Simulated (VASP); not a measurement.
# TePd3 (I4/mmm) in VASP: a series of runs, part 2 of 2

VASP 6.6.1.

## Step 4: Single point, r2SCAN

File POSCAR:

```
TePd3
1.0
   -2.2986809100      2.2986809100      3.2676985100
    2.2986809100     -2.2986809100      3.2676985100
    2.2986809100      2.2986809100     -3.2676985100
Te Pd
1 3
Direct
    0.0000000000      0.0000000000      0.0000000000
    0.7499999992      0.2499999992      0.5000000000
    0.2499999992      0.7499999992      0.5000000000
    0.5000000000      0.5000000000      0.0000000000
```

File INCAR.step1:

```
  PREC = Accurate
  ENCUT = 520
  ISMEAR = 0
  SIGMA = 0.1
  LREAL = F
  LASPH = T
  NELM = 80
  NBANDS = 26
  GGA = PE
  ALGO = Normal
  EDIFF = 1E-4
  LWAVE = T
  LCHARG = F
```

File INCAR.step2:

```
  PREC = Accurate
  ENCUT = 520
  EDIFF = 1E-6
  ISMEAR = 0
  SIGMA = 0.1
  LREAL = F
  LASPH = T
  NELM = 80
  ALGO = Normal
  ISIF = 2
  LWAVE = F
  LCHARG = F
  METAGGA = R2SCAN
  LMIXTAU = T
  NBANDS = 26
  ISTART = 1
```

File KPOINTS:

```
Automatic mesh
0
Gamma
  6 6 6
  0.5 0.5 0.5
```

Potentials or basis: VASP PAW PBE potentials, release 64 (Te, Pd).

Command:

```console
cat potpaw_PBE.64/Te/POTCAR potpaw_PBE.64/Pd/POTCAR > POTCAR
cp INCAR.step1 INCAR
mpirun -np 1 vasp_std > vasp.out
cp INCAR.step2 INCAR
mpirun -np 1 vasp_std > vasp.out
```

OUTCAR:

```text
PREC = Accurate
   ENCUT = 520
   EDIFF = 1E-6
   ISMEAR = 0
   LREAL = F
   LASPH = T
   NELM = 80
   ISIF = 2
   METAGGA = R2SCAN
   ISTART = 1

 ion  position               nearest neighbor table
   1  0.000  0.000  0.000-   2 2.82   3 2.82   2 2.82   3 2.82   2 2.82   3 2.82   2 2.82   3 2.82
                             4 3.25   4 3.25   4 3.25   4 3.25   4 3.27   4 3.27
   2  0.750  0.250  0.500-   1 2.82   4 2.82   4 2.82   1 2.82   4 2.82   1 2.82   1 2.82   4 2.82
[... 904 lines left out ...]
  --------------------------------------------------------------------------------------
  -------------------------------------------------------------------------------------
  Total       -1.3640836     -1.3640836     -1.4891701      0.0000000      0.0000000      0.0000000
  in kB      -31.6440610    -31.6440610    -34.5458227      0.0000000      0.0000000      0.0000000
  external PRESSURE =     -32.6113149 kB  Pullay stress =       0.0000000 kB

 VOLUME and BASIS-vectors are now :
 -----------------------------------------------------------------------------
  energy-cutoff  :      520.00
  volume of cell :       69.07
      direct lattice vectors                 reciprocal lattice vectors
    -2.298680910  2.298680910  3.267698510     0.000000000  0.217516054  0.153012892
     2.298680910 -2.298680910  3.267698510     0.217516054  0.000000000  0.153012892
     2.298680910  2.298680910 -3.267698510     0.217516054  0.217516054  0.000000000

 POSITION                                       TOTAL-FORCE (eV/Angst)
 -----------------------------------------------------------------------------------
      0.00000      0.00000      0.00000         0.000000      0.000000     -0.000000
      0.00000      2.29868      1.63385        -0.000000     -0.000000      0.000000
      2.29868      0.00000      1.63385         0.000000     -0.000000      0.000000
      0.00000      0.00000      3.26770         0.000000      0.000000     -0.000000
 -----------------------------------------------------------------------------------
    total drift:                                0.000000      0.000000      0.000003

  FREE ENERGIE OF THE ION-ELECTRON SYSTEM (eV)
  ---------------------------------------------------
  free  energy   TOTEN  =       -95.1279516627 eV

  energy  without entropy=      -95.1192736833  energy(sigma->0) =      -95.12361267
```

OSZICAR.step1:

```text
N       E                     dE             d eps       ncg     rms          rms(c)
DAV:   1     0.211718669285E+03    0.21172E+03   -0.17259E+04  1456   0.129E+03
DAV:   2    -0.137554169044E+02   -0.22547E+03   -0.21294E+03  1554   0.290E+02
DAV:   3    -0.200412587046E+02   -0.62858E+01   -0.61991E+01  1720   0.492E+01
DAV:   4    -0.200952774350E+02   -0.54019E-01   -0.53968E-01  1588   0.469E+00
DAV:   5    -0.200960645926E+02   -0.78716E-03   -0.78714E-03  1608   0.605E-01    0.142E+01
DAV:   6    -0.197889438899E+02    0.30712E+00   -0.66235E-01  1506   0.899E+00    0.862E+00
DAV:   7    -0.197956312450E+02   -0.66874E-02   -0.70429E-01  1504   0.111E+01    0.483E+00
DAV:   8    -0.196934846101E+02    0.10215E+00   -0.23142E-01  1510   0.712E+00    0.187E+00
DAV:   9    -0.196926412308E+02    0.84338E-03   -0.16028E-02  1526   0.883E-01    0.125E+00
DAV:  10    -0.196916901647E+02    0.95107E-03   -0.63268E-03  1476   0.578E-01    0.424E-01
DAV:  11    -0.196914929291E+02    0.19724E-03   -0.57382E-04  1504   0.180E-01    0.155E-01
DAV:  12    -0.196914913403E+02    0.15888E-05   -0.80233E-06   820   0.217E-02
   1 F= -.19691491E+02 E0= -.19686012E+02  d E =-.109594E-01
```

Wall time 6.5 min (1 thread of Intel Xeon 8259CL, shared host); peak memory 0.24 GiB.

What came out:

| Item | Value |
| --- | --- |
| Free energy | -95.1280 eV |
| Pressure | -3.3 GPa |
| Band gap on the k mesh | zero (bands 18 and 19 overlap by 2.04 eV) |

Levels at points of the mesh, in eV from the Fermi level:
| k point | band 14 | band 15 | band 16 | band 17 | band 18 | band 19 | band 20 | band 21 | band 22 | band 23 |
| --- | --- | --- | --- | --- | --- | --- | --- | --- | --- | --- |
| (0.08, 0.08, 0.08) | -1.45 | -1.31 | -1.19 | -0.60 | 0.96 | 1.04 | 1.52 | 3.97 | 4.15 | 5.50 |

Caveat: the cell stands under tension; the PAW data sets were made with another functional, which shifts forces and pressure a little; spin-orbit coupling is left out, which moves the levels of the heavy elements.

## Step 5: Single point, r2SCAN

POSCAR is that of step 4.

INCAR.step1: that of step 4 with these lines changed.

```diff
@@ -3,3 +3,3 @@
   ISMEAR = 0
-  SIGMA = 0.1
+  SIGMA = 0.05
   LREAL = F
```

INCAR.step2: that of step 4 with these lines changed.

```diff
@@ -4,3 +4,3 @@
   ISMEAR = 0
-  SIGMA = 0.1
+  SIGMA = 0.05
   LREAL = F
```

KPOINTS is that of step 4.

Potentials or basis: VASP PAW PBE potentials, release 64 (Te, Pd).

Command:

```console
cat potpaw_PBE.64/Te/POTCAR potpaw_PBE.64/Pd/POTCAR > POTCAR
cp INCAR.step1 INCAR
mpirun -np 1 vasp_std > vasp.out
cp INCAR.step2 INCAR
mpirun -np 1 vasp_std > vasp.out
```

OUTCAR:

```text
PREC = Accurate
   ENCUT = 520
   EDIFF = 1E-6
   ISMEAR = 0
   LREAL = F
   LASPH = T
   NELM = 80
   ISIF = 2
   METAGGA = R2SCAN
   ISTART = 1

 ion  position               nearest neighbor table
   1  0.000  0.000  0.000-   2 2.82   3 2.82   2 2.82   3 2.82   2 2.82   3 2.82   2 2.82   3 2.82
                             4 3.25   4 3.25   4 3.25   4 3.25   4 3.27   4 3.27
   2  0.750  0.250  0.500-   1 2.82   4 2.82   4 2.82   1 2.82   4 2.82   1 2.82   1 2.82   4 2.82
                             3 3.25   3 3.25   3 3.25   3 3.25   3 3.27   3 3.27
   3  0.250  0.750  0.500-   1 2.82   4 2.82   1 2.82   4 2.82   1 2.82   4 2.82   1 2.82   4 2.82
                             2 3.25   2 3.25   2 3.25   2 3.25   2 3.27   2 3.27
   4  0.500  0.500  0.000-   3 2.82   2 2.82   2 2.82   3 2.82   3 2.82   2 2.82   2 2.82   3 2.82
                             1 3.25   1 3.25   1 3.25   1 3.25   1 3.27   1 3.27

  LATTYP: Found a body centered tetragonal cell.
 ALAT       =     4.5973618200
 C/A-ratio  =     1.4215537684

  Lattice vectors:

 A1 = (  -2.2986809100,   2.2986809100,   3.2676985100)
 A2 = (   2.2986809100,  -2.2986809100,   3.2676985100)
 A3 = (   2.2986809100,   2.2986809100,  -3.2676985100)

[... 179 lines left out ...]
 E-fermi :  10.0346     XC(G=0): -13.0541

 val. band max:        9.9624553178   @ k =  -0.2500   0.4167   0.2500
 cond. band min:      10.0569221192   @ k =  -0.2500  -0.4167   0.0833
 fundamental gap:      0.0944668013
 Fermi energy:        10.0346213182

 k-point     1 :       0.0833    0.0833    0.0833
  band No.  band energies     occupation
      1      -3.2801      2.00000
      2       3.7091      2.00000
      3       4.4012      2.00000
      4       4.5910      2.00000
      5       5.7196      2.00000
      6       5.9509      2.00000
[... 685 lines left out ...]
     25      19.4771      0.00000
     26      21.0122      0.00000

 [... further k-points ...]

------------------------ aborting loop because EDIFF is reached ----------------------------------------

  FORCE on cell =-STRESS in cart. coord.  units (eV):
  Direction    XX          YY          ZZ          XY          YZ          ZX
  --------------------------------------------------------------------------------------
  -------------------------------------------------------------------------------------
  Total       -1.3549690     -1.3549690     -1.5332282      0.0000000     -0.0000000      0.0000000
  in kB      -31.4326211    -31.4326211    -35.5678848      0.0000000     -0.0000000      0.0000000
  external PRESSURE =     -32.8110424 kB  Pullay stress =       0.0000000 kB

 VOLUME and BASIS-vectors are now :
 -----------------------------------------------------------------------------
  energy-cutoff  :      520.00
  volume of cell :       69.07
      direct lattice vectors                 reciprocal lattice vectors
    -2.298680910  2.298680910  3.267698510     0.000000000  0.217516054  0.153012892
     2.298680910 -2.298680910  3.267698510     0.217516054  0.000000000  0.153012892
     2.298680910  2.298680910 -3.267698510     0.217516054  0.217516054  0.000000000

 POSITION                                       TOTAL-FORCE (eV/Angst)
 -----------------------------------------------------------------------------------
      0.00000      0.00000      0.00000        -0.000000     -0.000000      0.000000
      0.00000      2.29868      1.63385         0.000000     -0.000000      0.000000
      2.29868      0.00000      1.63385        -0.000000      0.000000     -0.000000
      0.00000      0.00000      3.26770        -0.000000     -0.000000     -0.000000
 -----------------------------------------------------------------------------------
    total drift:                                0.000000      0.000000      0.000003

  FREE ENERGIE OF THE ION-ELECTRON SYSTEM (eV)
  ---------------------------------------------------
  free  energy   TOTEN  =       -95.1249134725 eV

  energy  without entropy=      -95.1229922091  energy(sigma->0) =      -95.12395284
```

Run time: 5.5 min. Hardware: 1 thread of Intel Xeon 8259CL, shared host; peak memory 0.24 GiB.

What came out:

* Free energy: -95.1249 eV
* Pressure: -3.3 GPa
* Band gap on the k mesh: zero (bands 18 and 19 overlap by 2.03 eV)

Levels at points of the mesh, in eV from the Fermi level:
| k point | band 15 | band 16 | band 17 | band 18 | band 19 | band 20 | band 21 | band 22 |
| --- | --- | --- | --- | --- | --- | --- | --- | --- |
| (0.08, 0.08, 0.08) | -1.31 | -1.19 | -0.60 | 0.96 | 1.04 | 1.52 | 3.97 | 4.14 |

Caveat: the cell stands under tension; the PAW data sets were made with another functional, which shifts forces and pressure a little; spin-orbit coupling is left out, which moves the levels of the heavy elements.

## Step 6: Single point, r2SCAN

POSCAR is that of step 5.

File INCAR.step1:

```
PREC = Accurate ; ENCUT = 520
ISMEAR = 0 ; SIGMA = 0.025
LREAL = False ; LASPH = True
NELM = 80 ; NBANDS = 26
GGA = PE ; ALGO = Normal
EDIFF = 1E-4 ; LWAVE = True
LCHARG = False
```

File INCAR.step2:

```
PREC = Accurate ; ENCUT = 520
EDIFF = 1E-7 ; ISMEAR = 0
SIGMA = 0.025 ; LREAL = False
LASPH = True ; NELM = 80
ALGO = Normal ; ISIF = 2
LWAVE = False ; LCHARG = True
METAGGA = R2SCAN ; LMIXTAU = True
LELF = True ; LVHAR = True
NBANDS = 26 ; ISTART = 1
```

KPOINTS is that of step 5.

Potentials or basis: VASP PAW PBE potentials, release 64 (Te, Pd).

Command:

```console
cat potpaw_PBE.64/Te/POTCAR potpaw_PBE.64/Pd/POTCAR > POTCAR
cp INCAR.step1 INCAR
mpirun -np 1 vasp_std > vasp.out
cp INCAR.step2 INCAR
mpirun -np 1 vasp_std > vasp.out
```

OUTCAR:

```text
PREC = Accurate
   ENCUT = 520
   EDIFF = 1E-7
   ISMEAR = 0
   LREAL = False
   LASPH = True
   NELM = 80
   ISIF = 2
   METAGGA = R2SCAN
   ISTART = 1

 ion  position               nearest neighbor table
   1  0.000  0.000  0.000-   2 2.82   3 2.82   2 2.82   3 2.82   2 2.82   3 2.82   2 2.82   3 2.82
                             4 3.25   4 3.25   4 3.25   4 3.25   4 3.27   4 3.27
   2  0.750  0.250  0.500-   1 2.82   4 2.82   4 2.82   1 2.82   4 2.82   1 2.82   1 2.82   4 2.82
                             3 3.25   3 3.25   3 3.25   3 3.25   3 3.27   3 3.27
   3  0.250  0.750  0.500-   1 2.82   4 2.82   1 2.82   4 2.82   1 2.82   4 2.82   1 2.82   4 2.82
                             2 3.25   2 3.25   2 3.25   2 3.25   2 3.27   2 3.27
   4  0.500  0.500  0.000-   3 2.82   2 2.82   2 2.82   3 2.82   3 2.82   2 2.82   2 2.82   3 2.82
                             1 3.25   1 3.25   1 3.25   1 3.25   1 3.27   1 3.27

  LATTYP: Found a body centered tetragonal cell.
 ALAT       =     4.5973618200
 C/A-ratio  =     1.4215537684

  Lattice vectors:

 A1 = (  -2.2986809100,   2.2986809100,   3.2676985100)
 A2 = (   2.2986809100,  -2.2986809100,   3.2676985100)
 A3 = (   2.2986809100,   2.2986809100,  -3.2676985100)
[... 179 lines left out ...]

 E-fermi :  10.0449     XC(G=0): -13.0541

 val. band max:        9.9624338864   @ k =  -0.2500   0.4167   0.2500
 cond. band min:      10.0568612968   @ k =  -0.2500  -0.4167   0.0833
 fundamental gap:      0.0944274104
 Fermi energy:        10.0449379331

 k-point     1 :       0.0833    0.0833    0.0833
  band No.  band energies     occupation
      1      -3.2803      2.00000
      2       3.7091      2.00000
      3       4.4011      2.00000
      4       4.5909      2.00000
      5       5.7197      2.00000
      6       5.9509      2.00000
[... 685 lines left out ...]
     25      19.4770      0.00000
     26      21.0122      0.00000

 [... further k-points ...]

------------------------ aborting loop because EDIFF is reached ----------------------------------------

  FORCE on cell =-STRESS in cart. coord.  units (eV):
  Direction    XX          YY          ZZ          XY          YZ          ZX
  --------------------------------------------------------------------------------------
  -------------------------------------------------------------------------------------
  Total       -1.3492783     -1.3492783     -1.5370742      0.0000000      0.0000000      0.0000000
  in kB      -31.3006082    -31.3006082    -35.6571042      0.0000000      0.0000000      0.0000000
  external PRESSURE =     -32.7527735 kB  Pullay stress =       0.0000000 kB

 VOLUME and BASIS-vectors are now :
 -----------------------------------------------------------------------------
  energy-cutoff  :      520.00
  volume of cell :       69.07
      direct lattice vectors                 reciprocal lattice vectors
    -2.298680910  2.298680910  3.267698510     0.000000000  0.217516054  0.153012892
     2.298680910 -2.298680910  3.267698510     0.217516054  0.000000000  0.153012892
     2.298680910  2.298680910 -3.267698510     0.217516054  0.217516054  0.000000000

 POSITION                                       TOTAL-FORCE (eV/Angst)
 -----------------------------------------------------------------------------------
      0.00000      0.00000      0.00000         0.000000     -0.000000      0.000000
      0.00000      2.29868      1.63385        -0.000000      0.000000     -0.000000
      2.29868      0.00000      1.63385         0.000000     -0.000000      0.000000
      0.00000      0.00000      3.26770         0.000000     -0.000000      0.000000
 -----------------------------------------------------------------------------------
    total drift:                                0.000000      0.000000      0.000003

  FREE ENERGIE OF THE ION-ELECTRON SYSTEM (eV)
  ---------------------------------------------------
  free  energy   TOTEN  =       -95.1240507421 eV

  energy  without entropy=      -95.1232185012  energy(sigma->0) =      -95.12363462
```

Wall time 6.4 min (1 thread of Intel Xeon 8259CL, shared host); peak memory 0.24 GiB.

What came out:

```
Free energy            : -95.1241 eV
Pressure               : -3.3 GPa
Band gap on the k mesh : zero (bands 18 and 19 overlap by 2.03 eV)
```

Caveat: the cell stands under tension; the PAW data sets were made with another functional, which shifts forces and pressure a little; spin-orbit coupling is left out, which moves the levels of the heavy elements.

## Step 7: Summary

```tsv
smearing	gap on the mesh (eV)	pressure (GPa)
gaussian 0.25 eV	none	-3.2
gaussian 0.15 eV	none	-3.2
gaussian 0.1 eV	none	-3.3
gaussian 0.05 eV	none	-3.3
gaussian 0.025 eV	none	-3.3
```

Alike in all rows: task single point; level r2SCAN; potentials or basis VASP PAW PBE potentials, release 64 (Te, Pd); no spin polarisation; cell as given; k mesh 6 × 6 × 6, shifted; cutoff (eV) 520.

Caveats: the cell stands under tension; the PAW data sets were made with another functional, which shifts forces and pressure a little; spin-orbit coupling is left out, which moves the levels of the heavy elements; so wide a smearing shifts energies and pressures (at least some runs).

Absolute energies hang on the potentials; compare differences alone.

The gap in the log of VASP goes by the Fermi energy; the results here count the filled bands.